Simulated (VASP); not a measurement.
# YTl (Pm-3m) in VASP: further runs, part 2 of 2

VASP 6.6.1. The steps go on from the part before.

**3. Single point, PBEsol+D3(BJ)**

This run uses another cell than the first one, of 24.90 Å³/atom, 0.991 times its volume.

File INCAR:

```
  ALGO = Normal
  EDIFF = 1E-6
  ENCUT = 500
  GGA = PS
  GGA_COMPAT = False
  ISIF = 2
  ISMEAR = 1
  IVDW = 12
  LASPH = True
  LCHARG = False
  LREAL = False
  LWAVE = False
  NBANDS = 19
  NELM = 120
  PREC = Accurate
  SIGMA = 0.15
```

File KPOINTS:

```
k-points
0
Gamma
  7 7 7
```

File POSCAR:

```
YTl
1.0
    3.6790621375      0.0000000000      0.0000000000
    0.0000000000      3.6790621375      0.0000000000
    0.0000000000      0.0000000000      3.6790621375
Y Tl
1 1
Direct
    0.5000000000      0.5000000000      0.5000000000
    0.0000000000      0.0000000000      0.0000000000
```

Potentials or basis: VASP PAW PBE potentials, release 64 (Y_sv, Tl_d).

Launch:

```bash
$ cat potpaw_PBE.64/Y_sv/POTCAR potpaw_PBE.64/Tl_d/POTCAR > POTCAR
$ mpirun -np 1 vasp_std > vasp.out
```

OUTCAR:

```text
EDIFF = 1E-6
   ENCUT = 500
   GGA = PS
   ISIF = 2
   ISMEAR = 1
   IVDW = 12
   LASPH = True
   LREAL = False
   NELM = 120
   PREC = Accurate
 IVDW          = 12

 ion  position               nearest neighbor table
   1  0.500  0.500  0.500-   2 3.19   2 3.19   2 3.19   2 3.19   2 3.19   2 3.19   2 3.19   2 3.19

   2  0.000  0.000  0.000-   1 3.19   1 3.19   1 3.19   1 3.19   1 3.19   1 3.19   1 3.19   1 3.19

  LATTYP: Found a simple cubic cell.
 ALAT       =     3.6790621375

  Lattice vectors:

 A1 = (   3.6790621375,   0.0000000000,   0.0000000000)
 A2 = (   0.0000000000,   3.6790621375,   0.0000000000)
 A3 = (   0.0000000000,   0.0000000000,   3.6790621375)

Analysis of symmetry for initial positions (statically):
=====================================================================
 Subroutine PRICEL returns:
 Original cell was already a primitive cell.

 Routine SETGRP: Setting up the symmetry group for a
 simple cubic supercell.

 Subroutine GETGRP returns: Found 48 space group operations
 (whereof 48 operations were pure point group operations)
 out of a pool of 48 trial point group operations.

The static configuration has the point symmetry O_h .

Analysis of symmetry for dynamics (positions and initial velocities):
=====================================================================
 Subroutine PRICEL returns:
 Original cell was already a primitive cell.

 Routine SETGRP: Setting up the symmetry group for a
 simple cubic supercell.

 Subroutine GETGRP returns: Found 48 space group operations
 (whereof 48 operations were pure point group operations)
 out of a pool of 48 trial point group operations.

The dynamic configuration has the point symmetry O_h .

 Subroutine INISYM returns: Found 48 space group operations
 (whereof 48 operations are pure point group operations),
 and found     1 'primitive' translations

[... 106 lines left out ...]
   IALGO  =     38    algorithm
   IMIX   =      4    mixing-type and parameters
     AMIX     =   0.40;   BMIX     =  1.00
     AMIX_MAG =   1.60;   BMIX_MAG =  1.00
  volume/ion in A,a.u.               =      24.90       168.03
  Fermi-wavevector in a.u.,A,eV,Ry     =   1.283536  2.425532 22.415125  1.647465
  Thomas-Fermi vector in A             =   2.415783
   LORBIT       =      0    0 simple, 1 ext, 2 COOP (PROOUT), +10 PAW based schemes
   GGA     = PS    functional components
   LHFCALC =     F    Hartree Fock is set to
   AEXX    =    0.0000 exact exchange contribution
   IVDW    =    12    specifies the selected vdW correction
   LEPSILON=     F    determine dielectric tensor
   LRPA    =     F    only Hartree local field effects (RPA)
 non-spin polarized calculation
 Methfessel and Paxton  Order N= 1 SIGMA  =   0.15
  energy-cutoff  :      500.00
  volume of cell :       49.80
 maximum number of plane-waves:      1280
 NGX is ok and might be reduce to    28
   NGX = 13   NGY = 13   NGZ = 13

 number of electron      24.0000000 magnetization

 Free energy of the ion-electron system (eV)
  ---------------------------------------------------
  ext. energy  EPLUGINS =         0.00000000
  ---------------------------------------------------
  free energy    TOTEN  =       -10.33322646 eV

  energy without entropy =      -10.33442082  energy(sigma->0) =      -10.33362458

 E-fermi :   6.4746     XC(G=0): -10.9005

 val. band max:        6.4175399514   @ k =   0.4286   0.0000   0.0000
 cond. band min:       6.5081672420   @ k =   0.4286   0.1429   0.0000
 fundamental gap:      0.0906272906
 Fermi energy:         6.4746202146

 k-point     1 :       0.0000    0.0000    0.0000
  band No.  band energies     occupation
      1     -36.2694      2.00000
      2     -16.2153      2.00000
      3     -16.2153      2.00000
      4     -16.2153      2.00000
      5      -5.3893      2.00000
      6      -5.3893      2.00000
[... 417 lines left out ...]
      6      -5.2397      2.00000
[... 11 lines left out ...]
     18      12.4686      0.00000
     19      14.3088      0.00000

------------------------ aborting loop because EDIFF is reached ----------------------------------------

 Edisp (eV)   -0.94219

 E8    (eV) :    -0.7048

  FORCE on cell =-STRESS in cart. coord.  units (eV):
  Direction    XX          YY          ZZ          XY          YZ          ZX
  --------------------------------------------------------------------------------------
  -------------------------------------------------------------------------------------
  Total      -0.04414    -0.04414    -0.04414     0.00000     0.00000     0.00000
  in kB      -1.42014    -1.42014    -1.42014     0.00000     0.00000     0.00000
  external pressure =       -1.42 kB  Pullay stress =        0.00 kB

 VOLUME and BASIS-vectors are now :
 -----------------------------------------------------------------------------
  energy-cutoff  :      500.00
  volume of cell :       49.80
      direct lattice vectors                 reciprocal lattice vectors
     3.679062137  0.000000000  0.000000000     0.271808402  0.000000000  0.000000000
     0.000000000  3.679062137  0.000000000     0.000000000  0.271808402  0.000000000
     0.000000000  0.000000000  3.679062137     0.000000000  0.000000000  0.271808402

 POSITION                                       TOTAL-FORCE (eV/Angst)
 -----------------------------------------------------------------------------------
      1.83953      1.83953      1.83953         0.000000      0.000000      0.000000
      0.00000      0.00000      0.00000         0.000000      0.000000      0.000000
 -----------------------------------------------------------------------------------
    total drift:                               -0.000000      0.000000      0.000000

  FREE ENERGIE OF THE ION-ELECTRON SYSTEM (eV)
  ---------------------------------------------------
  free  energy   TOTEN  =       -11.2754127923 eV

  energy  without entropy=      -11.2766071494  energy(sigma->0) =      -11.27581091
```

stdout:

```text
POSCAR found type information on POSCAR Y Tl
 POSCAR found :  2 types and       2 ions
 scaLAPACK will be used
 -----------------------------------------------------------------------------
|                                                                             |
|                                                                             |
|     You enforced a specific xc type in the INCAR file but a different       |
|     I HOPE YOU KNOW WHAT YOU ARE DOING!                                     |
|                                                                             |
 -----------------------------------------------------------------------------

 LDA part: xc-table for (Slater+PW92), standard interpolation
 POSCAR, INCAR and KPOINTS ok, starting setup
 FFT: planning ... GRIDC
 FFT: planning ... GRID_SOFT
 FFT: planning ... GRID
 WAVECAR not read
 entering main loop
```

Run time: 42 s. Hardware: 1 thread of Intel Xeon 8259CL, shared host; peak memory 0.18 GiB.

What came out:

```
Free energy                : -11.2754 eV
Pressure                   : -0.1 GPa
Band gap on the k mesh     : zero (band 12 reaches 6.51 eV, above the bottom of band 13 at 4.85 eV)
Dispersion energy per atom : -0.471 eV
```

Levels at points of the mesh, in eV from the Fermi level:
```csv
k point,band 10,band 11,band 12,band 13,band 14,band 15
"(0.00, 0.00, 0.00)",-9.36,-0.15,-0.15,3.26,3.26,3.26
```

Caveat: the PAW data sets were made with another functional, which shifts forces and pressure a little; spin-orbit coupling is left out, which moves the levels of the heavy elements; pairwise dispersion overbinds metals, which lowers pressure and volume.
